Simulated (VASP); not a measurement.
# Na2CdSn (P6_3/mmc) in VASP: single point with r2SCAN

Aim: the single point of Na2CdSn with r2SCAN.

Program: VASP 6.6.1. These are calculated values, not measurements. Logs are shortened: lines on timing, memory, paths and dates and some standing lists are left out, and cuts for length are marked.

## Step 1: The cell of the first run

It takes space group P6_3/mmc (No. 194, hexagonal). The conventional cell has a = 4.990 Å, b = 4.990 Å, c = 10.111 Å, α = 90.00°, β = 90.00°, γ = 120.00°. Within 4.5 Å of Na (site symmetry 3m) lie 4 Na at 3.32 to 3.41 Å and 6 Cd at 3.35 to 4.42 Å and 4 Sn at 3.35 Å. Within 3.8 Å of Cd (site symmetry -6m2) lie 3 Sn at 2.88 Å and 6 Na at 3.35 Å. Within 3.8 Å of Sn (site symmetry -6m2) lie 3 Cd at 2.88 Å and 8 Na at 3.35 Å.

## Step 2: Single point, r2SCAN

File POSCAR:

```
Na2CdSn
1.0
    4.9900014008      0.0000000000      0.0000000000
   -2.4950007004      4.3214679781      0.0000000000
    0.0000000000      0.0000000000     10.1110000000
Na Cd Sn
4 2 2
Direct
    0.3333333333      0.6666666667      0.4184000000
    0.6666666667      0.3333333333      0.9184000000
    0.3333333333      0.6666666667      0.0816000000
    0.6666666667      0.3333333333      0.5816000000
    0.0000000000      0.0000000000      0.2500000000
    0.0000000000      0.0000000000      0.7500000000
    0.3333333333      0.6666666667      0.7500000000
    0.6666666667      0.3333333333      0.2500000000
```

File INCAR.step1:

```
SYSTEM = Na2CdSn
PREC     = Accurate       ! precision mode
ENCUT    = 520            ! plane-wave cutoff, eV
ISMEAR   = 0              ! smearing method
SIGMA    = 0.1            ! smearing width, eV
LREAL    = .False.        ! projectors in reciprocal space
LASPH    = .True.         ! aspherical terms in the spheres
NELM     = 60             ! most SCF steps
NBANDS   = 50             ! bands
GGA      = PE             ! functional
ALGO     = Normal         ! electronic algorithm
EDIFF    = 1E-4           ! SCF threshold, eV
LWAVE    = .True.         ! write WAVECAR
LCHARG   = .False.        ! write CHGCAR
```

File INCAR.step2:

```
SYSTEM = Na2CdSn
PREC     = Accurate       ! precision mode
ENCUT    = 520            ! plane-wave cutoff, eV
EDIFF    = 1E-7           ! SCF threshold, eV
ISMEAR   = 0              ! smearing method
SIGMA    = 0.1            ! smearing width, eV
LREAL    = .False.        ! projectors in reciprocal space
LASPH    = .True.         ! aspherical terms in the spheres
NELM     = 60             ! most SCF steps
ALGO     = Normal         ! electronic algorithm
ISIF     = 2              ! what is computed and relaxed
LWAVE    = .False.        ! write WAVECAR
LCHARG   = .False.        ! write CHGCAR
METAGGA  = R2SCAN         ! meta-GGA
LMIXTAU  = .True.       
NBANDS   = 50             ! bands
ISTART   = 1
```

File KPOINTS:

```
regular mesh
0
Gamma
  6 6 2
  0 0 0
```

Potentials or basis: VASP PAW PBE potentials, release 64 (Na_pv, Cd, Sn_d).

Run with:

```console
$ cat potpaw_PBE.64/Na_pv/POTCAR potpaw_PBE.64/Cd/POTCAR potpaw_PBE.64/Sn_d/POTCAR > POTCAR
$ cp INCAR.step1 INCAR
$ mpirun -np 1 vasp_std > vasp.out
$ cp INCAR.step2 INCAR
$ mpirun -np 1 vasp_std > vasp.out
```

OUTCAR:

```text
SYSTEM = Na2CdSn
   PREC = Accurate
   ENCUT = 520
   EDIFF = 1E-7
   ISMEAR = 0
   LREAL = .False.
   LASPH = .True.
   NELM = 60
   ISIF = 2
   METAGGA = R2SCAN
   ISTART = 1

 ion  position               nearest neighbor table
   1  0.333  0.667  0.418-
   2  0.667  0.333  0.918-
   3  0.333  0.667  0.082-
   4  0.667  0.333  0.582-
   5  0.000  0.000  0.250-   8 2.88   8 2.88   8 2.88
   6  0.000  0.000  0.750-   7 2.88   7 2.88   7 2.88
   7  0.333  0.667  0.750-   6 2.88   6 2.88   6 2.88
   8  0.667  0.333  0.250-   5 2.88   5 2.88   5 2.88

  LATTYP: Found a hexagonal cell.
 ALAT       =     4.9900014008
 C/A-ratio  =     2.0262519362

  Lattice vectors:

 A1 = (   4.9900014008,   0.0000000000,   0.0000000000)
 A2 = (  -2.4950007004,   4.3214679781,   0.0000000000)
 A3 = (   0.0000000000,   0.0000000000,  10.1110000000)

Analysis of symmetry for initial positions (statically):
=====================================================================
 Subroutine PRICEL returns:
 Original cell was already a primitive cell.

 Routine SETGRP: Setting up the symmetry group for a
 hexagonal supercell.

 Subroutine GETGRP returns: Found 24 space group operations
 (whereof 12 operations were pure point group operations)
 out of a pool of 24 trial point group operations.

The static configuration has the point symmetry D_3d.
 The point group associated with its full space group is D_6h.

Analysis of symmetry for dynamics (positions and initial velocities):
=====================================================================
 Subroutine PRICEL returns:
 Original cell was already a primitive cell.

 Routine SETGRP: Setting up the symmetry group for a
 hexagonal supercell.

 Subroutine GETGRP returns: Found 24 space group operations
 (whereof 12 operations were pure point group operations)
 out of a pool of 24 trial point group operations.

The dynamic configuration has the point symmetry D_3d.
 The point group associated with its full space group is D_6h.

 Subroutine INISYM returns: Found 24 space group operations
 (whereof 12 operations are pure point group operations),
 and found     1 'primitive' translations

----------------------------------------------------------------------------------------

                                     Primitive cell

  volume of cell :     218.0349

  direct lattice vectors                    reciprocal lattice vectors
     4.990001401  0.000000000  0.000000000     0.200400745  0.115701424  0.000000000
    -2.495000700  4.321467978  0.000000000     0.000000000  0.231402849  0.000000000
     0.000000000  0.000000000 10.111000000     0.000000000  0.000000000  0.098902186

  length of vectors
     4.990001401  4.990001401 10.111000000     0.231402849  0.231402849  0.098902186

  position of ions in fractional coordinates (direct lattice)
     0.333333333  0.666666667  0.418400000
     0.666666667  0.333333333  0.918400000
     0.333333333  0.666666667  0.081600000
     0.666666667  0.333333333  0.581600000
     0.000000000  0.000000000  0.250000000
     0.000000000  0.000000000  0.750000000
     0.333333333  0.666666667  0.750000000
     0.666666667  0.333333333  0.250000000

  ion indices of the primitive-cell ions
   primitive index   ion index
                 1           1
                 2           2
                 3           3
                 4           4
                 5           5
                 6           6
                 7           7
                 8           8

----------------------------------------------------------------------------------------

 KPOINTS: regular mesh

Automatic generation of k-mesh.
 Grid dimensions read from file:
 generate k-points for:    6    6    2

 Generating k-lattice:

  Cartesian coordinates                     Fractional coordinates (reciprocal lattice)
     0.033400124  0.019283571  0.000000000     0.166666667  0.000000000  0.000000000
     0.000000000  0.038567141  0.000000000     0.000000000  0.166666667  0.000000000
     0.000000000  0.000000000  0.049451093     0.000000000  0.000000000  0.500000000

  Length of vectors
     0.038567141  0.038567141  0.049451093

  Shift w.r.t. Gamma in fractional coordinates (k-lattice)
     0.000000000  0.000000000  0.000000000

 Subroutine IBZKPT returns following result:
 ===========================================

 Found     14 irreducible k-points:

 Following reciprocal coordinates:
            Coordinates               Weight
  0.000000  0.000000  0.000000      1.000000
  0.166667  0.000000  0.000000      6.000000
  0.333333  0.000000  0.000000      6.000000
  0.500000  0.000000  0.000000      3.000000
  0.166667  0.166667  0.000000      6.000000
  0.333333  0.166667  0.000000     12.000000
  0.333333  0.333333  0.000000      2.000000
  0.000000  0.000000  0.500000      1.000000
  0.166667  0.000000  0.500000      6.000000
  0.333333  0.000000  0.500000      6.000000
  0.500000  0.000000  0.500000      3.000000
  0.166667  0.166667  0.500000      6.000000
  0.333333  0.166667  0.500000     12.000000
  0.333333  0.333333  0.500000      2.000000
   k-points           NKPTS =     14   k-points in BZ     NKDIM =     14   number of bands    NBANDS=     50
   number of dos      NEDOS =    301   number of ions     NIONS =      8
   total plane-waves  NPLWV = 128000
   dimension x,y,z NGX =    40 NGY =   40 NGZ =   80
   dimension x,y,z NGXF=    80 NGYF=   80 NGZF=  160
   ions per type =               4   2   2
   NGX,Y,Z   is equivalent  to a cutoff of  13.33, 13.33, 13.15 a.u.
   NGXF,Y,Z  is equivalent  to a cutoff of  26.65, 26.65, 26.31 a.u.
 SYSTEM =  Na2CdSn
   PREC   = accura    normal or accurate (medium, high low for compatibility)
   ISTART =      1    job   : 0-new  1-cont  2-samecut
   ICHARG =      0    charge: 1-file 2-atom 10-const
   ISPIN  =      1    spin polarized calculation?
   LNONCOLLINEAR =      F non collinear calculations
   LSORBIT =      F    spin-orbit coupling
   LASPH  =      T    aspherical Exc in radial PAW
   ENCUT  =  520.0 eV  38.22 Ry    6.18 a.u.   9.28  9.28 18.80*2*pi/ulx,y,z
   NELM   =     60;   NELMIN=  2; NELMDL=  0     # of ELM steps
   EDIFF  = 0.1E-06   stopping-criterion for ELM
   LREAL  =      F    real-space projection
   EDIFFG = 0.1E-05   stopping-criterion for IOM
   NSW    =      0    number of steps for IOM
   IBRION =     -1    ionic relax: 0-MD 1-quasi-New 2-CG
   NFREE  =      0    steps in history (QN), initial steepest desc. (CG)
   ISIF   =      2    stress and relaxation
   ISYM   =      2    0-nonsym 1-usesym 2-fastsym
   POTIM  = 0.5000    time-step for ionic-motion
   TEBEG  =    0.0;   TEEND  =   0.0 temperature during run
   PSTRESS=    0.0 pullay stress
   NELECT =      80.0000    total number of electrons
   NUPDOWN=      -1.0000    fix difference up-down
   EMIN   =  10.00;   EMAX   =-10.00  energy-range for DOS
   EFERMI =   0.00;   METHOD = LEGACY
   ISMEAR =     0;   SIGMA  =   0.10  broadening in eV -4-tet -1-fermi 0-gaus
   EFERMI_NEDOS =   21; number of points for ismear=-14 and -15
   IALGO  =     38    algorithm
   IMIX   =      4    mixing-type and parameters
     AMIX     =   0.40;   BMIX     =  1.00
     AMIX_MAG =   1.60;   BMIX_MAG =  1.00
  volume/ion in A,a.u.               =      27.25       183.92
  Fermi-wavevector in a.u.,A,eV,Ry     =   1.172005  2.214768 18.688905  1.373596
  Thomas-Fermi vector in A             =   2.308440
   LORBIT       =      0    0 simple, 1 ext, 2 COOP (PROOUT), +10 PAW based schemes
   METAGGA = R2SCAN    functional components
   LHFCALC =     F    Hartree Fock is set to
   AEXX    =    0.0000 exact exchange contribution
   IVDW    =     0    specifies the selected vdW correction
   LEPSILON=     F    determine dielectric tensor
   LRPA    =     F    only Hartree local field effects (RPA)
 non-spin polarized calculation
 Gauss-broadening in eV      SIGMA  =   0.10
  energy-cutoff  :      520.00
  volume of cell :      218.03
 maximum number of plane-waves:      5894
 NGX is ok and might be reduce to    40
   NGX = 19   NGY = 19   NGZ = 37

 number of electron      79.9999972 magnetization

 Free energy of the ion-electron system (eV)
  ---------------------------------------------------
  ext. energy  EPLUGINS =         0.00000000
  ---------------------------------------------------
  free energy    TOTEN  =      -106.15030905 eV

  energy without entropy =     -106.14432942  energy(sigma->0) =     -106.14731924

 E-fermi :   2.9497     XC(G=0):  -9.1457

 val. band max:        2.9268166629   @ k =   0.0000   0.0000   0.0000
 cond. band min:       2.9845525816   @ k =   0.0000   0.0000   0.0000
 fundamental gap:      0.0577359187
 Fermi energy:         2.9497085005

 k-point     1 :       0.0000    0.0000    0.0000
  band No.  band energies     occupation
      1     -23.0391      2.00000
      2     -23.0389      2.00000
      3     -23.0363      2.00000
      4     -23.0361      2.00000
      5     -23.0360      2.00000
      6     -23.0238      2.00000
[... 42 lines left out ...]
     49       8.0478      0.00000
     50       8.0886      0.00000

 k-point     2 :       0.1667    0.0000    0.0000
  band No.  band energies     occupation
      1     -23.0410      2.00000
      2     -23.0399      2.00000
      3     -23.0372      2.00000
      4     -23.0372      2.00000
      5     -23.0366      2.00000
      6     -23.0216      2.00000
[... 42 lines left out ...]
     49       6.9939      0.00000
     50       7.4352      0.00000

 k-point     3 :       0.3333    0.0000    0.0000
  band No.  band energies     occupation
      1     -23.0440      2.00000
      2     -23.0415      2.00000
      3     -23.0395      2.00000
      4     -23.0389      2.00000
      5     -23.0371      2.00000
      6     -23.0248      2.00000
[... 572 lines left out ...]
     49       8.2464      0.00000
     50       8.2464      0.00000

 k-point    14 :       0.3333    0.3333    0.5000
  band No.  band energies     occupation
      1     -23.0430      2.00000
      2     -23.0430      2.00000
      3     -23.0413      2.00000
      4     -23.0413      2.00000
      5     -23.0347      2.00000
      6     -23.0347      2.00000
[... 42 lines left out ...]
     49       8.7402      0.00000
     50       8.7402      0.00000

------------------------ aborting loop because EDIFF is reached ----------------------------------------

  FORCE on cell =-STRESS in cart. coord.  units (eV):
  Direction    XX          YY          ZZ          XY          YZ          ZX
  --------------------------------------------------------------------------------------
  -------------------------------------------------------------------------------------
  Total       -0.0337392     -0.0337392     -0.4384952      0.0000000     -0.0000000      0.0000000
  in kB       -0.2479241     -0.2479241     -3.2221768      0.0000000     -0.0000000      0.0000000
  external PRESSURE =      -1.2393417 kB  Pullay stress =       0.0000000 kB

 VOLUME and BASIS-vectors are now :
 -----------------------------------------------------------------------------
  energy-cutoff  :      520.00
  volume of cell :      218.03
      direct lattice vectors                 reciprocal lattice vectors
     4.990001401  0.000000000  0.000000000     0.200400745  0.115701424  0.000000000
    -2.495000700  4.321467978  0.000000000     0.000000000  0.231402849  0.000000000
     0.000000000  0.000000000 10.111000000     0.000000000  0.000000000  0.098902186

 POSITION                                       TOTAL-FORCE (eV/Angst)
 -----------------------------------------------------------------------------------
     -0.00000      2.88098      4.23044         0.000000     -0.000000     -0.053066
      2.49500      1.44049      9.28594        -0.000000      0.000000     -0.053066
     -0.00000      2.88098      0.82506         0.000000     -0.000000      0.053066
      2.49500      1.44049      5.88056        -0.000000      0.000000      0.053066
      0.00000      0.00000      2.52775        -0.000000      0.000000     -0.000000
      0.00000      0.00000      7.58325         0.000000     -0.000000     -0.000000
     -0.00000      2.88098      7.58325         0.000000     -0.000000     -0.000000
      2.49500      1.44049      2.52775         0.000000      0.000000     -0.000000
 -----------------------------------------------------------------------------------
    total drift:                                0.000000     -0.000000     -0.000000

  FREE ENERGIE OF THE ION-ELECTRON SYSTEM (eV)
  ---------------------------------------------------
  free  energy   TOTEN  =      -106.1503090522 eV

  energy  without entropy=     -106.1443294249  energy(sigma->0) =     -106.14731924
```

Wall time 21 min (1 thread of Intel Xeon Platinum 8259CL at 2.50GHz (Skylake/Cascade Lake), shared host); peak memory 0.44 GiB.

Results:

| Quantity | Value |
| --- | --- |
| Free energy | -106.1503 eV |
| Pressure | -0.1 GPa |
| Largest force | 0.053 eV/Å |
| Band gap on the k mesh | zero (bands 40 and 41 overlap by 0.21 eV) |

Forces on the atoms (eV/Å):
```
Na   0.000  0.000 -0.053
Na   0.000  0.000 -0.053
Na   0.000  0.000  0.053
Na   0.000  0.000  0.053
Cd   0.000  0.000  0.000
Cd   0.000  0.000  0.000
Sn   0.000  0.000  0.000
Sn   0.000  0.000  0.000
```

Caveat: the PAW data sets were made with another functional, which shifts forces and pressure a little; spin-orbit coupling is left out, which moves the levels of the heavy elements.

The gap in the log of VASP goes by the Fermi energy; the results here count the filled bands.